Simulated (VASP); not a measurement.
# Zn2GaAgSe4 (I-42m) in VASP: single point with PBEsol

Aim: the single point of Zn2GaAgSe4 with PBEsol.

Program: VASP 6.6.1. These are calculated values, not measurements. Logs are shortened: lines on timing, memory, paths and dates and some standing lists are left out, and cuts for length are marked.

## 1. The cell of the first run

The structure is tetragonal, space group I-42m (No. 121). Conventional cell: a = 5.885 Å, b = 5.885 Å, c = 11.418 Å, α = 90.00°, β = 90.00°, γ = 90.00°. Within 3.3 Å of Zn (site symmetry -4) lie 4 Se at 2.50 Å. Within 3.2 Å of Ga (site symmetry -42m) lie 4 Se at 2.45 Å. Ag (site symmetry -42m) has 4 Se at 2.65 Å within 3.5 Å. Se (site symmetry m) has 1 Ga at 2.45 Å and 2 Zn at 2.50 Å and 1 Ag at 2.65 Å within 3.2 Å.

## 2. Single point, PBEsol

Input file INCAR:

```
  PREC = Accurate
  ENCUT = 500
  EDIFF = 1E-6
  ISMEAR = 0
  SIGMA = 0.1
  LREAL = False
  LASPH = True
  NELM = 120
  ALGO = Normal
  ISIF = 2
  LWAVE = False
  LCHARG = True
  GGA = PS
  LELF = True
  LVHAR = True
  NBANDS = 46
  GGA_COMPAT = False
```

Input file KPOINTS:

```
Automatic mesh
0
Gamma
  4 4 4
```

Input file POSCAR:

```
Zn2GaAgSe4
1.0
   -2.9423010000      2.9423010000      5.7092440000
    2.9423010000     -2.9423010000      5.7092440000
    2.9423010000      2.9423010000     -5.7092440000
Zn Ga Ag Se
2 1 1 4
Direct
    0.2500000000      0.7500000000      0.5000000000
    0.7500000000      0.2500000000      0.5000000000
    0.0000000000      0.0000000000      0.0000000000
    0.5000000000      0.5000000000      0.0000000000
    0.8930030000      0.3648540000      0.0000000000
    0.3648540000      0.8930030000      0.0000000000
    0.6351460000      0.6351460000      0.5281490000
    0.1069970000      0.1069970000      0.4718510000
```

Potentials or basis: VASP PAW PBE potentials, release 64 (Zn, Ga_d, Ag, Se).

Command:

```sh
$ cat potpaw_PBE.64/Zn/POTCAR potpaw_PBE.64/Ga_d/POTCAR potpaw_PBE.64/Ag/POTCAR potpaw_PBE.64/Se/POTCAR > POTCAR
$ mpirun -np 1 vasp_std > vasp.out
```

OUTCAR:

```text
PREC = Accurate
   ENCUT = 500
   EDIFF = 1E-6
   ISMEAR = 0
   LREAL = False
   LASPH = True
   NELM = 120
   ISIF = 2
   GGA = PS

 ion  position               nearest neighbor table
   1  0.250  0.750  0.500-   6 2.50   7 2.50   8 2.50   5 2.50
   2  0.750  0.250  0.500-   5 2.50   7 2.50   8 2.50   6 2.50
   3  0.000  0.000  0.000-   5 2.45   6 2.45   7 2.45   8 2.45
   4  0.500  0.500  0.000-   7 2.65   5 2.65   6 2.65   8 2.65
   5  0.893  0.365  0.000-   3 2.45   1 2.50   2 2.50   4 2.65
   6  0.365  0.893  0.000-   3 2.45   2 2.50   1 2.50   4 2.65
   7  0.635  0.635  0.528-   3 2.45   2 2.50   1 2.50   4 2.65
   8  0.107  0.107  0.472-   3 2.45   2 2.50   1 2.50   4 2.65

  LATTYP: Found a body centered tetragonal cell.
 ALAT       =     5.8846020000
 C/A-ratio  =     1.9404010671

  Lattice vectors:

 A1 = (  -2.9423010000,   2.9423010000,   5.7092440000)
 A2 = (   2.9423010000,  -2.9423010000,   5.7092440000)
 A3 = (   2.9423010000,   2.9423010000,  -5.7092440000)

Analysis of symmetry for initial positions (statically):
=====================================================================
 Subroutine PRICEL returns:
 Original cell was already a primitive cell.

 Routine SETGRP: Setting up the symmetry group for a
 body centered tetragonal supercell.

 Subroutine GETGRP returns: Found  8 space group operations
 (whereof  8 operations were pure point group operations)
 out of a pool of 16 trial point group operations.

The static configuration has the point symmetry D_2d.

Analysis of symmetry for dynamics (positions and initial velocities):
=====================================================================
 Subroutine PRICEL returns:
 Original cell was already a primitive cell.

 Routine SETGRP: Setting up the symmetry group for a
 body centered tetragonal supercell.

 Subroutine GETGRP returns: Found  8 space group operations
 (whereof  8 operations were pure point group operations)
 out of a pool of 16 trial point group operations.

The dynamic configuration has the point symmetry D_2d.

 Subroutine INISYM returns: Found  8 space group operations
 (whereof  8 operations are pure point group operations),
 and found     1 'primitive' translations

----------------------------------------------------------------------------------------

                                     Primitive cell

  volume of cell :     197.7028

  direct lattice vectors                    reciprocal lattice vectors
    -2.942301000  2.942301000  5.709244000     0.000000000  0.169935027  0.087577269
     2.942301000 -2.942301000  5.709244000     0.169935027  0.000000000  0.087577269
     2.942301000  2.942301000 -5.709244000     0.169935027  0.169935027  0.000000000

  length of vectors
     7.064682399  7.064682399  7.064682399     0.191174505  0.191174505  0.240324420

  position of ions in fractional coordinates (direct lattice)
     0.250000000  0.750000000  0.500000000
     0.750000000  0.250000000  0.500000000
     0.000000000  0.000000000  0.000000000
     0.500000000  0.500000000  0.000000000
     0.893003000  0.364854000  0.000000000
     0.364854000  0.893003000  0.000000000
     0.635146000  0.635146000  0.528149000
     0.106997000  0.106997000  0.471851000

  ion indices of the primitive-cell ions
   primitive index   ion index
                 1           1
                 2           2
                 3           3
                 4           4
                 5           5
                 6           6
                 7           7
                 8           8

----------------------------------------------------------------------------------------

 KPOINTS: Automatic mesh

Automatic generation of k-mesh.
 Grid dimensions read from file:
 generate k-points for:    4    4    4

 Generating k-lattice:

  Cartesian coordinates                     Fractional coordinates (reciprocal lattice)
     0.000000000  0.042483757  0.021894317     0.250000000  0.000000000  0.000000000
     0.042483757  0.000000000  0.021894317     0.000000000  0.250000000  0.000000000
     0.042483757  0.042483757  0.000000000     0.000000000  0.000000000  0.250000000

  Length of vectors
     0.047793626  0.047793626  0.060081105

  Shift w.r.t. Gamma in fractional coordinates (k-lattice)
     0.000000000  0.000000000  0.000000000

 Subroutine IBZKPT returns following result:
 ===========================================

 Found     13 irreducible k-points:

 Following reciprocal coordinates:
            Coordinates               Weight
  0.000000  0.000000  0.000000      1.000000
  0.250000  0.000000 -0.000000      8.000000
  0.500000  0.000000 -0.000000      4.000000
  0.250000  0.250000 -0.000000      8.000000
  0.500000  0.250000 -0.000000     16.000000
 -0.250000  0.250000  0.000000      4.000000
  0.500000  0.500000 -0.000000      2.000000
  0.250000  0.250000  0.250000      2.000000
 -0.250000  0.250000  0.250000      4.000000
  0.500000  0.500000  0.250000      4.000000
 -0.250000  0.500000  0.250000      8.000000
 -0.250000 -0.250000  0.250000      2.000000
  0.500000  0.500000  0.500000      1.000000
   k-points           NKPTS =     13   k-points in BZ     NKDIM =     13   number of bands    NBANDS=     46
   number of dos      NEDOS =    301   number of ions     NIONS =      8
   total plane-waves  NPLWV = 157464
   dimension x,y,z NGX =    54 NGY =   54 NGZ =   54
   dimension x,y,z NGXF=   108 NGYF=  108 NGZF=  108
   ions per type =               2   1   1   4
   NGX,Y,Z   is equivalent  to a cutoff of  12.71, 12.71, 12.71 a.u.
   NGXF,Y,Z  is equivalent  to a cutoff of  25.41, 25.41, 25.41 a.u.
 SYSTEM =  unknown system
   PREC   = accura    normal or accurate (medium, high low for compatibility)
   ISTART =      0    job   : 0-new  1-cont  2-samecut
   ICHARG =      2    charge: 1-file 2-atom 10-const
   ISPIN  =      1    spin polarized calculation?
   LNONCOLLINEAR =      F non collinear calculations
   LSORBIT =      F    spin-orbit coupling
   LASPH  =      T    aspherical Exc in radial PAW
   ENCUT  =  500.0 eV  36.75 Ry    6.06 a.u.  12.88 12.88 12.88*2*pi/ulx,y,z
   NELM   =    120;   NELMIN=  2; NELMDL= -5     # of ELM steps
   EDIFF  = 0.1E-05   stopping-criterion for ELM
   LREAL  =      F    real-space projection
[... 7 lines left out ...]
   TEBEG  =    0.0;   TEEND  =   0.0 temperature during run
   PSTRESS=    0.0 pullay stress
   NELECT =      72.0000    total number of electrons
   NUPDOWN=      -1.0000    fix difference up-down
   EMIN   =  10.00;   EMAX   =-10.00  energy-range for DOS
   EFERMI =   0.00;   METHOD = LEGACY
   ISMEAR =     0;   SIGMA  =   0.10  broadening in eV -4-tet -1-fermi 0-gaus
   EFERMI_NEDOS =   21; number of points for ismear=-14 and -15
   IALGO  =     38    algorithm
   IMIX   =      4    mixing-type and parameters
     AMIX     =   0.40;   BMIX     =  1.00
     AMIX_MAG =   1.60;   BMIX_MAG =  1.00
  volume/ion in A,a.u.               =      24.71       166.77
  Fermi-wavevector in a.u.,A,eV,Ry     =   1.169090  2.209260 18.596064  1.366772
  Thomas-Fermi vector in A             =   2.305568
   LORBIT       =      0    0 simple, 1 ext, 2 COOP (PROOUT), +10 PAW based schemes
   GGA     = PS    functional components
   LHFCALC =     F    Hartree Fock is set to
   AEXX    =    0.0000 exact exchange contribution
   IVDW    =     0    specifies the selected vdW correction
   LEPSILON=     F    determine dielectric tensor
   LRPA    =     F    only Hartree local field effects (RPA)
 non-spin polarized calculation
 Gauss-broadening in eV      SIGMA  =   0.10
  energy-cutoff  :      500.00
  volume of cell :      197.70
 maximum number of plane-waves:      5040
 NGX is ok and might be reduce to    54
   NGX = 25   NGY = 25   NGZ = 25

 number of electron      71.9999998 magnetization

 Free energy of the ion-electron system (eV)
  ---------------------------------------------------
  ext. energy  EPLUGINS =         0.00000000
  ---------------------------------------------------
  free energy    TOTEN  =       -29.38946905 eV

  energy without entropy =      -29.38946601  energy(sigma->0) =      -29.38946753

 E-fermi :   2.2320     XC(G=0):  -9.3432

 val. band max:        1.9779302365   @ k =   0.0000   0.0000   0.0000
 cond. band min:       2.4845526469   @ k =   0.0000   0.0000   0.0000
 fundamental gap:      0.5066224104
 Fermi energy:         2.2320487736

 k-point     1 :       0.0000    0.0000    0.0000
  band No.  band energies     occupation
      1     -12.7263      2.00000
      2     -12.7255      2.00000
      3     -12.7255      2.00000
      4     -12.6159      2.00000
      5     -12.5935      2.00000
      6     -11.3201      2.00000
[... 38 lines left out ...]
     45       7.3412      0.00000
     46       7.3412      0.00000

 k-point     2 :       0.2500    0.0000   -0.0000
  band No.  band energies     occupation
      1     -12.7285      2.00000
      2     -12.7269      2.00000
      3     -12.7264      2.00000
      4     -12.6157      2.00000
      5     -12.5932      2.00000
      6     -11.1727      2.00000
[... 38 lines left out ...]
     45       7.6523      0.00000
     46       8.0465      0.00000

 k-point     3 :       0.5000    0.0000   -0.0000
  band No.  band energies     occupation
      1     -12.7306      2.00000
      2     -12.7281      2.00000
      3     -12.7271      2.00000
      4     -12.6156      2.00000
      5     -12.5931      2.00000
      6     -10.9323      2.00000
[... 38 lines left out ...]
     45       7.8817      0.00000
     46       7.9944      0.00000

 k-point     4 :       0.2500    0.2500   -0.0000
  band No.  band energies     occupation
      1     -12.7307      2.00000
      2     -12.7274      2.00000
      3     -12.7274      2.00000
      4     -12.6156      2.00000
      5     -12.5931      2.00000
      6     -10.9978      2.00000
[... 38 lines left out ...]
     45       7.8660      0.00000
     46       8.2137      0.00000

 k-point     5 :       0.5000    0.2500   -0.0000
  band No.  band energies     occupation
      1     -12.7310      2.00000
      2     -12.7293      2.00000
      3     -12.7277      2.00000
      4     -12.6153      2.00000
      5     -12.5930      2.00000
      6     -10.8744      2.00000
[... 38 lines left out ...]
     45       8.1689      0.00000
     46       8.3422      0.00000

 k-point     6 :      -0.2500    0.2500    0.0000
  band No.  band energies     occupation
      1     -12.7291      2.00000
      2     -12.7283      2.00000
      3     -12.7269      2.00000
      4     -12.6155      2.00000
      5     -12.5932      2.00000
      6     -11.1005      2.00000
[... 38 lines left out ...]
     45       7.5785      0.00000
     46       7.9541      0.00000

 k-point     7 :       0.5000    0.5000   -0.0000
  band No.  band energies     occupation
      1     -12.7312      2.00000
      2     -12.7303      2.00000
      3     -12.7289      2.00000
      4     -12.6151      2.00000
      5     -12.5930      2.00000
      6     -10.7912      2.00000
[... 38 lines left out ...]
     45       8.0476      0.00000
     46       8.1559      0.00000

 k-point     8 :       0.2500    0.2500    0.2500
  band No.  band energies     occupation
      1     -12.7303      2.00000
      2     -12.7300      2.00000
      3     -12.7300      2.00000
      4     -12.6151      2.00000
      5     -12.5930      2.00000
      6     -10.7910      2.00000
[... 38 lines left out ...]
     45       8.0656      0.00000
     46       8.5576      0.00000

 k-point     9 :      -0.2500    0.2500    0.2500
  band No.  band energies     occupation
      1     -12.7311      2.00000
      2     -12.7287      2.00000
      3     -12.7261      2.00000
      4     -12.6156      2.00000
      5     -12.5931      2.00000
      6     -10.9413      2.00000
[... 38 lines left out ...]
     45       8.0861      0.00000
     46       8.1528      0.00000

 k-point    10 :       0.5000    0.5000    0.2500
  band No.  band energies     occupation
      1     -12.7331      2.00000
      2     -12.7272      2.00000
      3     -12.7266      2.00000
      4     -12.6156      2.00000
      5     -12.5929      2.00000
      6     -10.8167      2.00000
[... 38 lines left out ...]
     45       8.3762      0.00000
     46       8.4516      0.00000

 k-point    11 :      -0.2500    0.5000    0.2500
  band No.  band energies     occupation
      1     -12.7326      2.00000
      2     -12.7264      2.00000
      3     -12.7253      2.00000
      4     -12.6158      2.00000
      5     -12.5930      2.00000
      6     -10.9515      2.00000
[... 38 lines left out ...]
     45       8.2270      0.00000
     46       8.2783      0.00000

 k-point    12 :      -0.2500   -0.2500    0.2500
  band No.  band energies     occupation
      1     -12.7303      2.00000
      2     -12.7249      2.00000
      3     -12.7249      2.00000
      4     -12.6160      2.00000
      5     -12.5932      2.00000
      6     -11.1815      2.00000
[... 38 lines left out ...]
     45       7.9415      0.00000
     46       7.9415      0.00000

 k-point    13 :       0.5000    0.5000    0.5000
  band No.  band energies     occupation
      1     -12.7342      2.00000
      2     -12.7244      2.00000
      3     -12.7244      2.00000
      4     -12.6161      2.00000
      5     -12.5929      2.00000
      6     -10.8857      2.00000
[... 38 lines left out ...]
     45       9.2708      0.00000
     46       9.2715      0.00000

------------------------ aborting loop because EDIFF is reached ----------------------------------------

  FORCE on cell =-STRESS in cart. coord.  units (eV):
  Direction    XX          YY          ZZ          XY          YZ          ZX
  --------------------------------------------------------------------------------------
  -------------------------------------------------------------------------------------
  Total       -3.8513161     -3.8513161     -3.8083904      0.0000000      0.0000000      0.0000000
  in kB      -31.2109479    -31.2109479    -30.8630792      0.0000000      0.0000000      0.0000000
  external PRESSURE =     -31.0949917 kB  Pullay stress =       0.0000000 kB

 VOLUME and BASIS-vectors are now :
 -----------------------------------------------------------------------------
  energy-cutoff  :      500.00
  volume of cell :      197.70
      direct lattice vectors                 reciprocal lattice vectors
    -2.942301000  2.942301000  5.709244000     0.000000000  0.169935027  0.087577269
     2.942301000 -2.942301000  5.709244000     0.169935027  0.000000000  0.087577269
     2.942301000  2.942301000 -5.709244000     0.169935027  0.169935027  0.000000000

 POSITION                                       TOTAL-FORCE (eV/Angst)
 -----------------------------------------------------------------------------------
      2.94230      0.00000      2.85462        -0.000000      0.000000     -0.000000
      0.00000      2.94230      2.85462        -0.000000      0.000000     -0.000000
      0.00000      0.00000      0.00000        -0.000000      0.000000     -0.000000
      0.00000      0.00000      5.70924        -0.000000      0.000000     -0.000000
     -1.55397      1.55397      7.18141         0.050765     -0.050765     -0.039204
      1.55397     -1.55397      7.18141        -0.050765      0.050765     -0.039204
      1.55397      1.55397      4.23708        -0.050765     -0.050765      0.039204
      1.38833      1.38833     -1.47217         0.050765      0.050765      0.039204
 -----------------------------------------------------------------------------------
    total drift:                                0.000001      0.000001      0.000002

  FREE ENERGIE OF THE ION-ELECTRON SYSTEM (eV)
  ---------------------------------------------------
  free  energy   TOTEN  =       -29.3894690466 eV

  energy  without entropy=      -29.3894660138  energy(sigma->0) =      -29.38946753
```

It took 3.4 min on 1 thread of Intel Xeon 8481C, shared host; peak memory 0.46 GiB.

What came out:

- Free energy: -29.3895 eV
- Pressure: -3.1 GPa
- Largest force: 0.082 eV/Å
- Band gap on the k mesh: 0.51 eV

Forces on the atoms (eV/Å):
```
Zn   0.000  0.000  0.000
Zn   0.000  0.000  0.000
Ga   0.000  0.000  0.000
Ag   0.000  0.000  0.000
Se   0.051 -0.051 -0.039
Se  -0.051  0.051 -0.039
Se  -0.051 -0.051  0.039
Se   0.051  0.051  0.039
```

Caveat: the cell stands under tension; semilocal functionals underestimate gaps, and a narrow one can read as zero; the PAW data sets were made with another functional, which shifts forces and pressure a little.
